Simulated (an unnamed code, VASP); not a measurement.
## SnPHO3: VASP beside the unnamed code

Wanted: the spread between two codes on one cell, functional and k mesh. The cell is taken from a series of runs on this material, whose earlier steps may have relaxed, scaled, displaced or heated it; both programs get it as it stands.

Method: plane waves, with VASP 6.6.1 beside it; PBE, in the unnamed code.

## Step 1: Starting point

Symmetry: Cc, No. 9, monoclinic system. The conventional cell has a = 7.076 Å, b = 12.347 Å, c = 4.682 Å, α = 90.00°, β = 120.93°, γ = 90.00°. Nearest to Sn lie 3 O at 2.17 to 2.24 Å. Nearest to H lie 1 P at 1.41 Å. Nearest to P lie 1 H at 1.41 Å and 3 O at 1.54 to 1.55 Å. Nearest to O lie 1 P at 1.54 Å and 1 Sn at 2.24 Å. Nearest to O lie 1 P at 1.54 Å and 1 Sn at 2.17 Å. Nearest to O lie 1 P at 1.55 Å and 1 Sn at 2.19 Å. Farther neighbours and most contacts between anions are not listed.

Coordinates:

```cif
data_structure
_symmetry_space_group_name_H-M 'P 1'
_symmetry_Int_Tables_number 1
_cell_length_a 7.1153
_cell_length_b 7.1153
_cell_length_c 4.6819
_cell_angle_alpha 104.807
_cell_angle_beta 104.807
_cell_angle_gamma 120.368
_cell_volume 175.43
loop_
_atom_site_label
_atom_site_type_symbol
_atom_site_fract_x
_atom_site_fract_y
_atom_site_fract_z
_atom_site_occupancy
Sn1 Sn 0.03463 0.75762 0.94131 1
Sn2 Sn 0.75762 0.03463 0.44131 1
H3 H 0.41254 0.30196 0.89693 1
H4 H 0.30196 0.41254 0.39693 1
P5 P 0.63862 0.36570 0.10893 1
P6 P 0.36570 0.63862 0.60893 1
O7 O 0.76269 0.60704 0.41906 1
O8 O 0.60704 0.76269 0.91906 1
O9 O 0.56563 0.14316 0.17399 1
O10 O 0.14316 0.56563 0.67399 1
O11 O 0.79227 0.39886 0.91665 1
O12 O 0.39886 0.79227 0.41665 1
```

## Step 2: unnamed code: G0W0 gap, PBE

The unnamed code runs on its PAW soft_1 files.

Quasiparticle shifts depend on high empty states and on the cores, so they are the hardest test of two PAW sets.

input.yaml reads:

```yaml
crystal:
  lattice:
    - [3.53785, -6.1734, 0.0]
    - [3.53785, 6.1734, 0.0]
    - [-2.4064519505, 0.0, 4.0161146174]
  atoms:
    - { symbol: Sn, position: [0.0346348397, 0.7576168482, 0.9413116492] }
    - { symbol: Sn, position: [0.7576168482, 0.0346348397, 0.4413116492] }
    - { symbol: H, position: [0.4125363365, 0.3019608886, 0.896928282] }
    - { symbol: H, position: [0.3019608886, 0.4125363365, 0.396928282] }
    - { symbol: P, position: [0.6386177545, 0.3656956079, 0.108934328] }
    - { symbol: P, position: [0.3656956079, 0.6386177545, 0.608934328] }
    - { symbol: O, position: [0.762687513, 0.6070401173, 0.4190579079] }
    - { symbol: O, position: [0.6070401173, 0.762687513, 0.9190579079] }
    - { symbol: O, position: [0.5656347291, 0.1431609431, 0.173991049] }
    - { symbol: O, position: [0.1431609431, 0.5656347291, 0.673991049] }
    - { symbol: O, position: [0.7922713772, 0.3988630448, 0.916646784] }
    - { symbol: O, position: [0.3988630448, 0.7922713772, 0.416646784] }
kpoints:
  mp_grid: { grid: [2, 2, 4] }
hamiltonian:
  xc: pbe
  pseudopotentials: { kind: paw, paw: { folder: soft_1 } }
scf:
  occupations: { method: fixed }
gw:
  n_empty_bands: 398
  ecut_chi: 100
  qp_bands: [v4, c4]
  qp_kpoints: band_edges
  screening: { model: contour_deformation }
```

The run is started by

```bash
$ dft run input.yaml --threads 2 --pin off --max-ram 92160MiB --backend cuda --events-out ev --progress --plain --runs-dir out --devices 1 --max-vram 13GiB
```

Numbers of over 12 decimals in the logs are rounded to 6 here.

What it wrote:

```text
GPUs: using 1 of 1 available (devices: 1).
Engine: dft, x86_64-unknown-linux-gnu
Pseudopotentials: kind: paw
Pseudopotential: Sn, paw, valence charge 14, recommended cutoff 420 eV (normal), soft_1/Sn.paw
Pseudopotential: H, paw, valence charge 1, recommended cutoff 420 eV (normal), soft_1/H.paw
Pseudopotential: P, paw, valence charge 5, recommended cutoff 420 eV (normal), soft_1/P.paw
Pseudopotential: O, paw, valence charge 6, recommended cutoff 420 eV (normal), soft_1/O.paw
Functional definition: PBE
  parameter kappa = 0.804
  parameter beta = 0.066725
  exchange = pbe_x(kappa = kappa, mu = beta*pi^2/3)
  correlation = pbe_c(beta = beta)
device memory: the entry about to start is reckoned to put 2.1 GiB on a device that reports 60.9 GiB free (of which the cap on the GPU budget leaves the run 13.0 GiB)
GPU FFT provider: cuFFT
GPU libraries: cuBLAS 13.8.2, cuFFT 12.4.0, cuSOLVER 12.3.4
Crystal: 12 atoms, lattice volume = 175.428 Å³
Basis set: ecut = 420 eV, 3423 PW (Γ)
Bands: 50, of which v1, the nominal top of the filled ones, is band 38 counted from 1 (37 counted from 0)
Symmetry: 2 space group operations
Space group: Cc (ITA 9), of the structure as read, at distance tolerance 5.6e-5 Å
k-points: 9 of 16 (time reversal used)
Non-local potential: Sn, projectors of the file, l = 0: 2, l = 1: 2, l = 2: 2, l = 3: 1
Non-local potential: H, projectors of the file, l = 0: 2, l = 1: 1
Non-local potential: P, projectors of the file, l = 0: 2, l = 1: 2, l = 2: 1
Non-local potential: O, projectors of the file, l = 0: 2, l = 1: 2, l = 2: 1
PAW form: soft (Blöchl's): semilocal exchange-correlation on the pseudo side does not see the compensation charge
PAW one-centre angular grid: Sn, 590 points (default); XC on 64 Gauss nodes
PAW one-centre angular grid: H, 110 points (default); XC on 64 Gauss nodes
PAW one-centre angular grid: P, 110 points (default); XC on 64 Gauss nodes
PAW one-centre angular grid: O, 110 points (default); XC on 64 Gauss nodes
Initial density: superposition of atomic densities (chi_scale 0.1, normalization cell, long waves kept (reshape's long-wave potential 0.29 eV rms))
Initial wavefunctions: pseudopotential atomic-orbital guess
GPU buffer pool allocated for 73728 grid points (all kernels)
GPU transforms: local potential and band sums: pruned to the plane-wave sphere, on 48×48×32
Functional: x = pbe(κ = 0.804, μ = 0.219515), c = pbe(β = 0.066725)
SCF iter   1: F=—  HF=-17002.346185 eV  |F-HF|=—  |Δ(HF+E_count)|=         —  Δρ=7.79e-2  dr2=9.51e0  ethr=3.10e-3  ⟨swp⟩=5.0  Hψ=1792  notcnv=0  defer=78
preconditioner: auto → Resta (q_TF=auto, 2.373 Å⁻¹)  ε∞=2.9  [insulator: Δε(μ)=3.884 eV  Ē_g=17.947 eV  n_scr=42 (ndim 8)  ℏωp=24.4 eV  f_vac=0.044  ε∞_Penn≈2.9]
SCF iter   2: F=—  HF=-16999.949198 eV  |F-HF|=—  |Δ(HF+E_count)|=    2.40e0  Δρ=3.60e-2  dr2=1.68e0  ethr=3.10e-3  ⟨swp⟩=3.0  Hψ=945  notcnv=0  defer=85
SCF iter   3: F=—  HF=-16999.610321 eV  |F-HF|=—  |Δ(HF+E_count)|=   3.39e-1  Δρ=1.45e-2  dr2=3.39e-1  ethr=2.21e-3  ⟨swp⟩=3.8  Hψ=791  notcnv=0  defer=90
SCF iter   4: F=—  HF=-16999.555424 eV  |F-HF|=—  |Δ(HF+E_count)|=   5.49e-2  Δρ=3.55e-3  dr2=1.79e-2  ethr=4.46e-4  ⟨swp⟩=2.3  Hψ=755  notcnv=0  defer=90
SCF iter   5: F=—  HF=-16999.562266 eV  |F-HF|=—  |Δ(HF+E_count)|=   6.84e-3  Δρ=1.06e-3  dr2=1.89e-3  ethr=2.36e-5  ⟨swp⟩=3.0  Hψ=641  notcnv=0  defer=90
SCF iter   6: F=—  HF=-16999.563985 eV  |F-HF|=—  |Δ(HF+E_count)|=   1.72e-3  Δρ=9.17e-4  dr2=1.27e-3  ethr=2.49e-6  ⟨swp⟩=3.0  Hψ=712  notcnv=0  defer=90
SCF iter   7: F=—  HF=-16999.563984 eV  |F-HF|=—  |Δ(HF+E_count)|=   1.53e-6  Δρ=1.70e-4  dr2=4.43e-5  ethr=1.68e-6  ⟨swp⟩=2.1  Hψ=615  notcnv=0  defer=90
SCF iter   8: F=—  HF=-16999.564060 eV  |F-HF|=—  |Δ(HF+E_count)|=   7.62e-5  Δρ=3.64e-5  dr2=2.59e-6  ethr=5.83e-8  ⟨swp⟩=2.7  Hψ=683  notcnv=0  defer=84
SCF iter   9: F=—  HF=-16999.564066 eV  |F-HF|=—  |Δ(HF+E_count)|=   6.66e-6  Δρ=1.44e-5  dr2=3.30e-7  ethr=3.41e-9  ⟨swp⟩=3.0  Hψ=761  notcnv=0  defer=85
SCF iter  10: F=—  HF=-16999.564067 eV  |F-HF|=—  |Δ(HF+E_count)|=   2.64e-7  Δρ=1.27e-5  dr2=2.21e-7  ethr=1.32e-10  ⟨swp⟩=16.0  Hψ=2463  notcnv=0
SCF iter  11: F=-16999.564067 eV  HF=-16999.564067 eV  |F-HF|=4.89e-9  |Δ(HF+E_count)|=   1.71e-8  Δρ=1.84e-6  dr2=6.44e-9  ethr=1.32e-10  ⟨swp⟩=1.8  Hψ=1068  notcnv=0
SCF 1 converged in 11 iterations: F = -16999.564067 eV  dr2 = 6.44e-9
  greatest PAW one-centre occupation: 0.993 electrons in one spin orbital (limit 2), on the Sn atom at site 1 (counted from 0), in its partial waves of l = 2
device memory: the entry about to start is reckoned to put 2.6 GiB on a device that reports 60.8 GiB free (of which the cap on the GPU budget leaves the run 13.0 GiB)
NSCF: frozen V_eff on 9 k-points
[...]
E_paw        = -10831.572988  (= ΣΔE_a)
  E_vpaw       = -921.822138  (= ΣTr[D̂ρ^β])
  E_aug_tail   = 0.003085  (compensation charges beyond the density's cutoff)
  E_ewald      = -4028.393175
  E_smearing   = -0.000000  (= −TS)
  E_closure    = 0.000000  (closes the sum)
  Σ components = -16999.564067   (vs F -16999.564067, Δ=0.00e0)
--- Band table (eV; the first three rows and the last of 9) ---
  k-point 0: bands = [... 34 lower, 2.7989, 2.8935, 3.7145, 4.5514, 8.3251, 9.5656, 9.6377, 9.8452, ... 8 higher]
  k-point 1: bands = [... 34 lower, 2.7632, 3.1447, 3.5445, 4.2663, 8.3206, 8.9760, 9.6202, 10.2104, ... 8 higher]
  k-point 2: bands = [... 34 lower, 3.1615, 3.1615, 3.7258, 3.7258, 8.1476, 8.1476, 10.0584, 10.0584, ... 8 higher]
  k-point 8: bands = [... 34 lower, 3.1697, 3.1697, 3.7717, 3.7717, 8.2024, 8.2024, 9.5552, 9.5552, ... 8 higher]
--- G₀W₀: contour deformation, 6 samples at zero and on the imaginary axis and 1 off it, 16 q-points, 398 empty bands' worth ---
  eigenvalues of the whole cell's RPA ε∞ on this k-mesh (on a slab, of 1 + 4πα/V) = 3.2867, 3.4093, 3.4594; static W/v taken at q = 0 is 0.294675
  gw.qp_kpoints: band_edges: 9 of 9 stored k-points solved, in 1 pass; an edge of the gap read off the rows below is read off those points alone
    ik  band        ε_KS         Σx   Σc(E_QP)       V_xc       Z   E_QP_lin       E_QP  E_QP is
     0    35      2.7989   -24.4958     4.2890   -19.1733  0.7608     1.7480     1.7655  root
     0    36      2.8935   -25.5053     4.7358   -19.7891  0.7517     1.8965     1.9132  root
     0    37      3.7145   -21.8878     3.0041   -17.8594  0.7789     2.6759     2.6903  root
     0    38      4.5514   -20.5090     2.0400   -17.5610  0.7909     3.6344     3.6435  root
     0    39      8.3251    -7.6778    -3.5273   -11.9599  0.8213     9.0861     9.0799  root
     0    40      9.5656    -9.4009    -3.6303   -13.9841  0.8060    10.5301    10.5185  root
     0    41      9.6377    -7.0314    -3.8335   -11.6809  0.8143    10.4625    10.4537  root
     0    42      9.8452    -8.6485    -3.7476   -13.3347  0.8058    10.7958    10.7838  root
     1    35      2.7632   -24.7850     4.4389   -19.3138  0.7566     1.7126     1.7310  root
     1    36      3.1447   -25.0706     4.4533   -19.6577  0.7565     2.1699     2.1851  root
     1    37      3.5445   -21.6340     2.9999   -17.6021  0.7778     2.4975     2.5125  root
     1    38      4.2663   -20.5917     2.2240   -17.4231  0.7883     3.3112     3.3218  root
     1    39      8.3206    -8.0308    -3.5337   -12.3324  0.8189     9.0949     9.0885  root
     1    40      8.9760    -7.6172    -3.4714   -11.8324  0.8124     9.7266     9.7199  root
     1    41      9.6202    -8.5132    -3.7427   -13.1867  0.8102    10.5622    10.5510  root
     1    42     10.2104    -8.8604    -3.7609   -13.6165  0.8083    11.2187    11.2055  root
     2    35      3.1615   -24.9994     4.3260   -19.7163  0.7579     2.1894     2.2044  root
     2    36      3.1615   -24.9994     4.3260   -19.7163  0.7579     2.1894     2.2044  root
     2    37      3.7258   -21.1298     2.6858   -17.4457  0.7814     2.7142     2.7275  root
     2    38      3.7258   -21.1298     2.6858   -17.4457  0.7814     2.7142     2.7275  root
     2    39      8.1476    -7.6819    -3.3281   -11.6936  0.8193     8.8361     8.8311  root
     2    40      8.1476    -7.6819    -3.3281   -11.6936  0.8193     8.8361     8.8311  root
     2    41     10.0584    -8.5847    -3.7712   -13.3178  0.8087    11.0324    11.0203  root
     2    42     10.0584    -8.5847    -3.7712   -13.3178  0.8087    11.0324    11.0203  root
[...]
8    35      3.1697   -24.9908     4.3950   -19.6156  0.7580     2.1737     2.1895  root
     8    36      3.1697   -24.9908     4.3950   -19.6156  0.7580     2.1737     2.1895  root
     8    37      3.7717   -20.8986     2.5178   -17.3880  0.7833     2.7660     2.7789  root
     8    38      3.7717   -20.8986     2.5178   -17.3880  0.7833     2.7660     2.7789  root
     8    39      8.2024    -7.5587    -3.3192   -11.5546  0.8205     8.8839     8.8790  root
     8    40      8.2024    -7.5587    -3.3192   -11.5546  0.8205     8.8839     8.8790  root
     8    41      9.5552    -8.3409    -3.7219   -12.9724  0.8114    10.4754    10.4648  root
     8    42      9.5552    -8.3409    -3.7219   -12.9724  0.8114    10.4754    10.4648  root
```

Run time: 16 s. Hardware: 1 × NVIDIA H100 80GB HBM3 (shared by up to 6 runs) with 2 threads of AMD EPYC 7R13 (Zen 3), shared host; peak memory 1.5 GiB.

In the SCF lines HF is the Harris–Foulkes energy and dr2 the Hartree energy of the density residual, in eV; the loop may stop once dr2 is under the threshold and the program's other checks hold. Hψ counts applications of the Hamiltonian.

(Continued in part 2 of 2.)

[Lines on the potential files, build, host, timing and source positions are cut from VASP's logs without a mark.]

[Logs are printed without paths, hosts, clocks, repeated set-up lines and the standing remarks that a program may print on its own settings, such as how far it seeks lower states.]

[Hosts, paths, dates, database ids (printed as entryN), source tags and the programs' standing remarks are cut or masked in the printed files.]

[VASP runs that did not converge can be left out without a line of their own.]
